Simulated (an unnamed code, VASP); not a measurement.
# InSe2 in two plane-wave programs, part 3 of 3

Aim: how closely do two programs agree when they are given the same cell, functional and k mesh?

VASP 6.6.1 and the unnamed code.

So far. Step 4 (Differences): The forces differ by 14 meV/Å r.m.s., which is 5.8 % of the r.m.s. force of 0.25 eV/Å (both taken over all components). Step 8 (Comparison): The forces differ by 9.8 meV/Å r.m.s., which is 4.7 % of the r.m.s. force of 0.21 eV/Å (both taken over all components).

## Step 9: VASP: single point, PBEsol, spin-orbit coupling

Level of this step: PBEsol, spin-orbit coupling; plane waves and PAW (Se, In) (VASP).

A single point gives forces, pressure and levels at one fixed geometry, so differences don't come from the geometry; what else differs is listed under the comparison.

INCAR reads:

```
SYSTEM = InSe2
PREC = Normal
ENCUT = 350
EDIFF = 1E-06
NELM = 120
ISMEAR = 0
SIGMA = 0.05
LREAL = .FALSE.
ALGO = Normal
GGA = PS
LNONCOLLINEAR = .TRUE.
MAGMOM = 0 0 0 0 0 0 0 0 0 0 0 0 0 0 0 0 0 0
NBANDS = 42
GGA_COMPAT = .FALSE.
LASPH = .TRUE.
LSORBIT = .TRUE.
LORBIT = 11
LWAVE = .FALSE.
LCHARG = .FALSE.
KPAR = 4
IDIPOL = 3
LDIPOL = .TRUE.
DIPOL = 0.5 0.5 0.509
LVHAR = .TRUE.
LVACPOTAV = .TRUE.
```

POSCAR reads:

```
InSe2
1.0
    3.8948930000      0.0000000000      0.0000000000
    0.0000000000      3.8948930000      0.0000000000
    0.0000000000      0.0000000000     21.8006241621
Se In
4 2
Direct
    0.5000000000      0.5000000000      0.6559731530
    0.0000000000      0.0000000000      0.6559731530
    0.5000000000      0.0000000000      0.4942694660
    0.0000000000      0.5000000000      0.3761192530
    0.0000000000      0.5000000000      0.5263618710
    0.5000000000      0.0000000000      0.3440268470
```

KPOINTS reads:

```
Automatic mesh
0
Gamma
7 7 1
0 0 0
```

The projector-augmented-wave data sets are Se and In (PBE family, release 64).

The run is started by

```sh
mpirun -np 4 vasp_ncl
```

Numbers of over 12 decimals in the logs are rounded to 6 here.

The log of the run:

```text
[banner, memory and clock lines left out]
running    4 mpi-ranks, on    1 nodes
[...]
[... a notice as in an earlier step ...]

 LDA part: xc-table for (Slater+PW92), standard interpolation
 POSCAR, INCAR and KPOINTS ok, starting setup
[...]
entering main loop
       N       E                     dE             d eps       ncg     rms          rms(c)
DAV:   1     0.180483445359E+03    0.18048E+03   -0.80212E+03   848   0.777E+02
DAV:   2     0.451110144161E+01   -0.17597E+03   -0.17023E+03  1202   0.169E+02
DAV:   3    -0.218672843778E+02   -0.26378E+02   -0.26005E+02  1006   0.700E+01
DAV:   4    -0.228132953009E+02   -0.94601E+00   -0.93697E+00  1072   0.153E+01
[...]
DAV:  28    -0.221788397316E+02   -0.27089E-05   -0.10171E-07   640   0.855E-04    0.374E-04
DAV:  29    -0.221788412180E+02   -0.14864E-05   -0.48383E-08   596   0.730E-04    0.741E-04
DAV:  30    -0.221788420444E+02   -0.82639E-06   -0.86150E-08   574   0.791E-04
 [... a notice as in an earlier step ...]

   1 F= -.22178842E+02 E0= -.22174220E+02  d E =-.924357E-02  mag=    -0.0000     0.0000    -0.0000
```

Hardware: 4 MPI ranks of AMD EPYC 7R43 (Zen 3), shared host.

OUTCAR, selected parts (step 9):

```text
  Total       -3.4289337     -3.4289337     -2.3737601      0.0000000      0.0000000      0.0000000
  in kB      -16.6115317    -16.6115317    -11.4997238      0.0000000      0.0000000      0.0000000
  external PRESSURE =     -14.9075958 kB  Pullay stress =       0.0000000 kB

 POSITION                                       TOTAL-FORCE (eV/Angst)
 -----------------------------------------------------------------------------------
      1.94745      1.94745     14.30062         0.000000      0.000000     -0.154597
      0.00000      0.00000     14.30062         0.000000      0.000000     -0.154597
      1.94745      0.00000     10.77538         0.000000      0.000000     -0.178402
      0.00000      1.94745      8.19963         0.000000      0.000000     -0.517361
      0.00000      1.94745     11.47502         0.000000      0.000000      0.175591
      1.94745      0.00000      7.50000         0.000000      0.000000      0.829367
 -----------------------------------------------------------------------------------
    total drift:                                0.000000     -0.000000      0.000140

  FREE ENERGIE OF THE ION-ELECTRON SYSTEM (eV)
  ---------------------------------------------------
  free  energy   TOTEN  =       -22.1788420444 eV

  energy  without entropy=      -22.1695984706  energy(sigma->0) =      -22.17422026

 magnetization (x)
# of ion       s       p       d       tot
------------------------------------------
    1        0.000   0.000   0.000   0.000
    2        0.000   0.000   0.000   0.000
    3        0.000   0.000   0.000   0.000
    4        0.000   0.000   0.000   0.000
    5        0.000   0.000   0.000   0.000
    6        0.000   0.000   0.000   0.000
--------------------------------------------------
tot          0.000   0.000   0.000   0.000

 magnetization (y)
# of ion       s       p       d       tot
------------------------------------------
    1        0.000   0.000   0.000   0.000
    2        0.000   0.000   0.000   0.000
    3        0.000   0.000   0.000   0.000
    4        0.000   0.000   0.000   0.000
    5        0.000   0.000   0.000   0.000
    6        0.000   0.000   0.000   0.000
--------------------------------------------------
tot          0.000   0.000   0.000   0.000

 magnetization (z)
# of ion       s       p       d       tot
------------------------------------------
    1        0.000   0.000   0.000   0.000
    2        0.000   0.000   0.000   0.000
    3        0.000   0.000   0.000   0.000
    4        0.000   0.000   0.000   0.000
    5        0.000   0.000   0.000   0.000
    6        0.000   0.000   0.000   0.000
--------------------------------------------------
tot          0.000   0.000   0.000   0.000

[... 1 part as in an earlier step ...]

[... 2 further parts left out ...]
[key lines of the parts left out:]
E-fermi :  -0.6881
```

## Step 10: unnamed code: single point, PBEsol, spin-orbit coupling

The same cell, functional, mesh and smearing now go to the unnamed code, which takes its cutoff from its data sets.

input.yaml reads:

```yaml
crystal:
  lattice:
    - [3.894893, 0.0, 0.0]
    - [0.0, 3.894893, 0.0]
    - [0.0, 0.0, 21.8006241621]
  atoms:
    - { symbol: Se, position: [0.5, 0.5, 0.655973153] }
    - { symbol: Se, position: [0.0, 0.0, 0.655973153] }
    - { symbol: Se, position: [0.5, 0.0, 0.494269466] }
    - { symbol: Se, position: [0.0, 0.5, 0.376119253] }
    - { symbol: In, position: [0.0, 0.5, 0.526361871] }
    - { symbol: In, position: [0.5, 0.0, 0.344026847] }
hamiltonian:
  xc: pbesol
  pseudopotentials: { kind: paw_fr }
magnetization:
  noncollinear: true
  spin_orbit: true
kpoints:
  mp_grid: { grid: [7, 7, 1] }
scf:
  occupations: { method: gaussian, width: 0.05 }
  n_extra_bands: 10
efield:
  axis: 3
  dipole_correction: true
  ramp_width: 0.04
output:
  forces: true
  eigenvalues: true
  write_density: true
  write_potential: true
  elf: true
  volumetric_format: npy
```

The run is started by

```sh
dft run input.yaml --threads 4 --pin off --max-ram 9216MiB --backend cpu --events-out ev --progress --plain --runs-dir out
```

The log of the run:

```text
[...]
non-collinear run that drives no moment, with spin-orbit: no starting moment large enough to seed its density (crystal.atoms[].spin), no starting occupations that ask for one, no magnetisation constraint and no magnetic field, so the semilocal B_xc is pinned to zero
Crystal: 6 atoms, lattice volume = 330.720 Å³
[...]
k-point 1: bands = [... 86 lower, 1.0378, 1.1073, 1.7661, 1.7699, 2.0951, 2.1148, 3.0575, 3.1479, ... 6 higher]
  k-point 2: bands = [... 86 lower, 0.8972, 0.9366, 1.6855, 1.8024, 1.9582, 1.9676, 2.2365, 2.2926, ... 6 higher]
  k-point 9: bands = [... 86 lower, 0.1359, 0.1430, 0.1664, 0.1705, 0.2328, 0.2564, 4.1786, 4.3066, ... 6 higher]
[key lines of the parts left out:]
SCF converged after 16 iterations
Magnetization: |M| = 0.0000 μB,  M = (+0.0000, +0.0000, +0.0000) μB
Free energy (F): -32752.664615 eV
Fermi energy:    1.530961 eV
Dipole field:    D = -0.083826 V/Å  (p = -0.153206 e·Å, saw-weighted, corrected)
Work function:   Φ+ = 5.4524 eV   Φ− = 3.6249 eV
```

Elapsed: 60 s, on 4 threads of Arm Neoverse V2, shared host; peak memory 2.7 GiB.

## Step 11: Side by side

What differs besides the data sets and the points named for the pairs above, as far as they apply: spin-orbit coupling enters by fully relativistic files in the unnamed code and inside the spheres in VASP; the data sets hold 90 valence electrons in the unnamed code (fully relativistic PAW (standard-fr) files) and 30 in VASP. Total energies have different zeros and are not compared.

Both answers:

```csv
quantity,unnamed code,VASP,difference
"work function, lower of the two faces (eV)",3.62,3.60,+0.02
"work function, higher of the two faces (eV)",5.45,5.45,0.00
```

Forces (eV/Å; atoms numbered as in POSCAR):

| atom | unnamed code x, y, z | VASP x, y, z |
| --- | --- | --- |
| Se1 | 0.000, 0.000, -0.144 | 0.000, 0.000, -0.155 |
| Se2 | 0.000, 0.000, -0.144 | 0.000, 0.000, -0.155 |
| Se3 | 0.000, 0.000, -0.149 | 0.000, 0.000, -0.178 |
| Se4 | 0.000, 0.000, -0.546 | 0.000, 0.000, -0.517 |
| In5 | 0.000, 0.000, 0.137 | 0.000, 0.000, 0.176 |
| In6 | 0.000, 0.000, 0.847 | 0.000, 0.000, 0.829 |

The forces differ by 14 meV/Å r.m.s., which is 5.9 % of the r.m.s. force of 0.24 eV/Å (both taken over all components).

## Step 12: Further runs

The difference is large enough to ask for its cause, so further runs change the set-up of one program at a time, as the table lists.

```
                                                           run  r.m.s. force difference (% of the r.m.s. force)
                                                      as above                                              5.9
cores kept as stored, as VASP does, whose cores stay as stored                                              5.9
                      unnamed's larger PAW set (cutoff 620 eV)                                              5.9
                   norm-conserving potentials (cutoff 1170 eV)                                              5.1
```

Wall times of the further runs, in the table's order: the unnamed code 61 s, the unnamed code 2.6 min and the unnamed code 2.7 min, on 4 threads of Arm Neoverse V2, shared host.

## Step 13: Results

```yaml
r_m_s_force_difference_single_point_pbesol: 5.8 % of the r.m.s. force
r_m_s_force_difference_single_point_pbe: 4.7 % of the r.m.s. force
r_m_s_force_difference_single_point_pbesol_spin_orbit_coupling: 5.9 % of the r.m.s. force
```

In words: The r.m.s. force difference is 5.9 % of the r.m.s. force (single point, PBEsol, spin-orbit coupling), beyond the 3 % picked in this series as the mark of a large difference. For single point, PBEsol: no further run halves the r.m.s. force difference; only the unnamed code's side was varied, and the unnamed code's runs with other potentials lie closer to each other than to VASP, which for this quantity points to VASP's side; this was not tested here. For single point, PBEsol, spin-orbit coupling: no further run halves the r.m.s. force difference; only the unnamed code's side was varied, and the unnamed code's runs with other potentials lie closer to each other than to VASP, which for this quantity points to VASP's side; this was not tested here. 1 further run on this material is not shown. Differences of this kind measure data sets and numerical settings, not the functional's error against experiment.

[Lines on the potential files, build, host, timing and source positions are cut from VASP's logs without a mark.]

[Logs are printed without paths, hosts, clocks, repeated set-up lines and the standing remarks that a program may print on its own settings, such as how far it seeks lower states.]

[Hosts, paths, dates, database ids (printed as entryN), source tags and the programs' standing remarks are cut or masked in the printed files.]
